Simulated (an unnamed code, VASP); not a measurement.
# Cross-check of SnO (Romarchite) between VASP and the unnamed code, part 2 of 2

Aim: how closely do two programs agree when they are given the same cell, functional and k mesh? The structure shown is the start of the unnamed-code relaxation below; VASP solves that cell, so the two are compared at the walk's first step.

VASP 6.6.1 and the unnamed code.

So far. Step 3 (VASP: single point, PBEsol with D3(BJ), start cell …): The run ends at a pressure of -2.38 GPa, with forces up to 0.17 eV/Å.

**6. VASP: single point, PBEsol with D3(BJ), start cell, pair 2**

Level of this step: PBEsol with D3(BJ); plane waves and PAW (O, Sn_d) (VASP).

The same cell, functional, mesh and smearing now go to VASP, with its own data sets.

File INCAR:

```
SYSTEM = SnO
PREC = Accurate
ENCUT = 520
EDIFF = 1E-06
NELM = 120
ISMEAR = 1
SIGMA = 0.2
LREAL = .FALSE.
ALGO = Normal
GGA = PS
IVDW = 12
NBANDS = 26
LORBIT = 11
LWAVE = .FALSE.
LCHARG = .FALSE.
ISIF = 2
LASPH = .TRUE.
GGA_COMPAT = .FALSE.
KPAR = 2
```

File POSCAR:

```
SnO
1.0
    3.6771840000      0.0000000000      0.0000000000
    0.0000000000      3.6771840000      0.0000000000
    0.0000000000      0.0000000000      4.3117880000
O Sn
2 2
Direct
    0.0000000000      0.0000000000      0.0000000000
    0.5000000000      0.5000000000      0.0000000000
    0.5000000000      0.0000000000      0.2674665359
    0.0000000000      0.5000000000      0.7325334641
```

File KPOINTS:

```
Automatic mesh
0
Gamma
12 12 12
0 0 0
```

PAW data sets: O and Sn_d (PBE family, release 64).

Launch:

```console
> mpirun -np 2 vasp_std
```

Numbers of over 12 decimals in the logs are rounded to 6 here.

Output:

```text
[banner, memory and clock lines left out]
running    2 mpi-ranks, on    1 nodes
[...]
[... a notice as in an earlier step ...]

 LDA part: xc-table for (Slater+PW92), standard interpolation
 POSCAR, INCAR and KPOINTS ok, starting setup
[...]
entering main loop
       N       E                     dE             d eps       ncg     rms          rms(c)
DAV:   1     0.400996471420E+03    0.40100E+03   -0.20417E+04 10406   0.252E+03
DAV:   2     0.286779543447E+02   -0.37232E+03   -0.36174E+03 10736   0.549E+02
DAV:   3    -0.246405057375E+02   -0.53318E+02   -0.52481E+02 11646   0.185E+02
DAV:   4    -0.269294187694E+02   -0.22889E+01   -0.22770E+01 12390   0.397E+01
[...]
DAV:  12    -0.239352239228E+02   -0.22128E-04   -0.21417E-04 10796   0.890E-02    0.248E-02
DAV:  13    -0.239352169117E+02    0.70112E-05   -0.29962E-05 14770   0.495E-02    0.240E-03
DAV:  14    -0.239352172546E+02   -0.34295E-06   -0.24313E-06  9504   0.107E-02
   1 F= -.24978435E+02 E0= -.24978075E+02  d E =-.107979E-02
```

OUTCAR, selected parts (step 6):

```text
 Edisp (eV)   -1.04322

  Total       3.23968     3.23968     3.15607     0.00000     0.00000     0.00000
  in kB      89.02756    89.02756    86.72994     0.00000     0.00000     0.00000
  external pressure =       88.26 kB  Pullay stress =        0.00 kB

 POSITION                                       TOTAL-FORCE (eV/Angst)
 -----------------------------------------------------------------------------------
      0.00000      0.00000      0.00000        -0.000000     -0.000000      0.000000
      1.83859      1.83859      0.00000         0.000000      0.000000      0.000000
      1.83859      0.00000      1.15326        -0.000000      0.000000      0.422482
      0.00000      1.83859      3.15853        -0.000000      0.000000     -0.422482
 -----------------------------------------------------------------------------------
    total drift:                                0.000000      0.000000      0.000000

  FREE ENERGIE OF THE ION-ELECTRON SYSTEM (eV)
  ---------------------------------------------------
  free  energy   TOTEN  =       -24.9784346284 eV

  energy  without entropy=      -24.9773548388  energy(sigma->0) =      -24.97807470

[... 1 part as in an earlier step ...]

[... 2 further parts left out ...]
[key lines of the parts left out:]
E-fermi :   9.4724
```

The run ends at a pressure of 8.83 GPa, with forces up to 0.42 eV/Å.

**7. Differences**

Forces (eV/Å; atoms numbered as in POSCAR):

| atom | unnamed code x, y, z | VASP x, y, z |
| --- | --- | --- |
| O1 | 0.000, 0.000, 0.000 | 0.000, 0.000, 0.000 |
| O2 | 0.000, 0.000, 0.000 | 0.000, 0.000, 0.000 |
| Sn3 | 0.000, 0.000, 0.312 | 0.000, 0.000, 0.422 |
| Sn4 | 0.000, 0.000, -0.312 | 0.000, 0.000, -0.422 |

The forces differ by 45 meV/Å r.m.s., which is 26.1 % of the r.m.s. force of 0.172 eV/Å (both taken over all components).

**8. The unnamed code: relaxation, PBEsol with D3(BJ)**

The two programs are compared at the cell with which this relaxation starts, whose forces are those of its first step. The cell compared in this pair holds 64.13 Å³, against 58.30 Å³ for the pair before.

The structure compared here is the start of the unnamed-code relaxation; VASP solves that cell, so the two are compared at the walk's first step.

File input.yaml:

```yaml
crystal:
  lattice:
    - [3.8043060359, 0.0, 0.0]
    - [0.0, 3.8043060359, 0.0]
    - [0.0, 0.0, 4.4312865558]
  atoms:
    - { symbol: O, position: [0.0, 0.0, 0.0] }
    - { symbol: O, position: [0.5, 0.5, 0.0] }
    - { symbol: Sn, position: [0.5, 0.0, 0.2709122506] }
    - { symbol: Sn, position: [0.0, 0.5, 0.7290877494] }
kpoints:
  mp_grid: { grid: [12, 12, 12] }
hamiltonian:
  xc: pbesol
  dispersion: d3bj
  pseudopotentials: { kind: paw, paw: { folder: soft_1 }, xc_functional: pbe }
scf:
  occupations: { method: methfessel_paxton, width: 0.2 }
output:
  forces: true
  stress: true
  eigenvalues: true
relax:
  adjacent_minimum: "off"
  f_tol: 0.001
  max_steps: 60
  cell: { stress_tol: 0.01, fix: [volume] }
```

Launch:

```console
> dft run input.yaml --threads 4 --pin off --max-ram 16384MiB --backend cpu --events-out ev --progress --plain --runs-dir out
```

Output:

```text
[...]
Crystal: 4 atoms, lattice volume = 64.133 Å³
Basis set: ecut = 420 eV, 1247 PW (Γ), exchange–correlation on 54×54×60 points (8 copies of the dense FFT grid, shifted against one another)
Bands: 24, of which v1, the nominal top of the filled ones, is band 20 counted from 1 (19 counted from 0)
Symmetry: 16 space group operations
[...]
k-points: 196 of 1728
[...]
--- Relaxed structure (6 steps of the walk, 6 accepted, 2 SCFs on fresh bases) ---
[...]
cell:  # Å, volume = 64.1329 Å³
    - [3.761495, 0, 0.0]
    - [0, 3.761495, 0.0]
    - [0.0, 0.0, 4.532730]
  atoms:
    - { symbol: O, position: [0, 0, 0] }
    - { symbol: O, position: [0.5, 0.5, 0] }
    - { symbol: Sn, position: [0.5, 0, 0.255225] }
    - { symbol: Sn, position: [0, 0.5, 0.744775] }
[key lines of the parts left out:]
SCF converged after 7 iterations
Free energy (F): -13022.483139 eV
Fermi energy:    11.211944 eV
P = ⅓ Tr σ = 0.4494 GPa (4.494 kbar)
```

Elapsed: 61 s, on 4 threads of Arm Neoverse N1, shared host; peak memory 0.63 GiB.

**9. VASP: single point, PBEsol with D3(BJ), start cell, pair 3**

The same cell, functional, mesh and smearing now go to VASP, with its own data sets.

INCAR is that of step 6.

File POSCAR:

```
SnO
1.0
    3.8043060000      0.0000000000      0.0000000000
    0.0000000000      3.8043060000      0.0000000000
    0.0000000000      0.0000000000      4.4312870000
O Sn
2 2
Direct
    0.0000000000      0.0000000000      0.0000000000
    0.5000000000      0.5000000000      0.0000000000
    0.5000000000      0.0000000000      0.2709122654
    0.0000000000      0.5000000000      0.7290877346
```

KPOINTS is that of step 6.

Launch:

```console
> mpirun -np 2 vasp_std
```

Output:

```text
[... set-up lines as in an earlier step ...]
 entering main loop
       N       E                     dE             d eps       ncg     rms          rms(c)
DAV:   1     0.400234418372E+03    0.40023E+03   -0.20342E+04 10352   0.243E+03
DAV:   2     0.297170747741E+02   -0.37052E+03   -0.36014E+03 10818   0.544E+02
DAV:   3    -0.247693576977E+02   -0.54486E+02   -0.53537E+02 11738   0.184E+02
DAV:   4    -0.272092278897E+02   -0.24399E+01   -0.24272E+01 12062   0.408E+01
[...]
DAV:  12    -0.240977003201E+02   -0.12616E-04   -0.28313E-04 11384   0.126E-01    0.247E-02
DAV:  13    -0.240976984867E+02    0.18334E-05   -0.24485E-05 12388   0.332E-02    0.230E-03
DAV:  14    -0.240976983419E+02    0.14478E-06   -0.75659E-07  6564   0.951E-03
   1 F= -.25042669E+02 E0= -.25042343E+02  d E =-.978729E-03
```

Parts of OUTCAR (step 9):

```text
 Edisp (eV)   -0.94497

  Total      -1.64208    -1.64208    -1.38301     0.00000    -0.00000     0.00000
  in kB     -41.02265   -41.02265   -34.55054     0.00000    -0.00000     0.00000
  external pressure =      -38.87 kB  Pullay stress =        0.00 kB

 POSITION                                       TOTAL-FORCE (eV/Angst)
 -----------------------------------------------------------------------------------
      0.00000      0.00000      0.00000         0.000000     -0.000000      0.000000
      1.90215      1.90215      0.00000        -0.000000      0.000000      0.000000
      1.90215      0.00000      1.20049         0.000000      0.000000     -1.071848
      0.00000      1.90215      3.23080        -0.000000      0.000000      1.071848
 -----------------------------------------------------------------------------------
    total drift:                                0.000000      0.000000      0.000000

  FREE ENERGIE OF THE ION-ELECTRON SYSTEM (eV)
  ---------------------------------------------------
  free  energy   TOTEN  =       -25.0426693010 eV

  energy  without entropy=      -25.0416905718  energy(sigma->0) =      -25.04234306

[... 1 part as in an earlier step ...]

[... 2 further parts left out ...]
[key lines of the parts left out:]
E-fermi :   7.8380
```

The run ends at a pressure of -3.89 GPa, with forces up to 1.1 eV/Å.

**10. Comparison**

Forces (eV/Å; atoms numbered as in POSCAR):

```
atom       unnamed x, y, z          VASP x, y, z
  O1   0.000, 0.000, 0.000   0.000, 0.000, 0.000
  O2   0.000, 0.000, 0.000   0.000, 0.000, 0.000
 Sn3  0.000, 0.000, -1.154  0.000, 0.000, -1.072
 Sn4   0.000, 0.000, 1.154   0.000, 0.000, 1.072
```

The forces differ by 34 meV/Å r.m.s., which is 7.7 % of the r.m.s. force of 0.438 eV/Å (both taken over all components).

**11. What came out**

```json
{"r.m.s. force difference (single point, PBEsol with D3(BJ), start cell, pair 1)": "37 meV/Å", "r.m.s. force difference (single point, PBEsol with D3(BJ), start cell, pair 2)": "45 meV/Å", "r.m.s. force difference (single point, PBEsol with D3(BJ), start cell, pair 3)": "7.7 % of the r.m.s. force"}
```

What this shows: The r.m.s. force difference is 45 meV/Å (single point, PBEsol with D3(BJ), start cell, pair 2), beyond the 12 meV/Å picked in this series as the mark of a large difference. What causes the difference of the single point, PBEsol with D3(BJ), start cell, pair 1 pair stays open here. What causes the difference of the single point, PBEsol with D3(BJ), start cell, pair 2 pair stays open here. What causes the difference of the single point, PBEsol with D3(BJ), start cell, pair 3 pair stays open here. 3 further pairs of this series are not shown here. How closely two codes agree says nothing of how well the functional describes the real material.

[Lines on the potential files, build, host, timing and source positions are cut from VASP's logs without a mark.]

[Logs are printed without paths, hosts, clocks, repeated set-up lines and the standing remarks that a program may print on its own settings, such as how far it seeks lower states.]

[Hosts, paths, dates, database ids (printed as entryN), source tags and the programs' standing remarks are cut or masked in the printed files.]

[VASP runs that did not converge can be left out without a line of their own.]
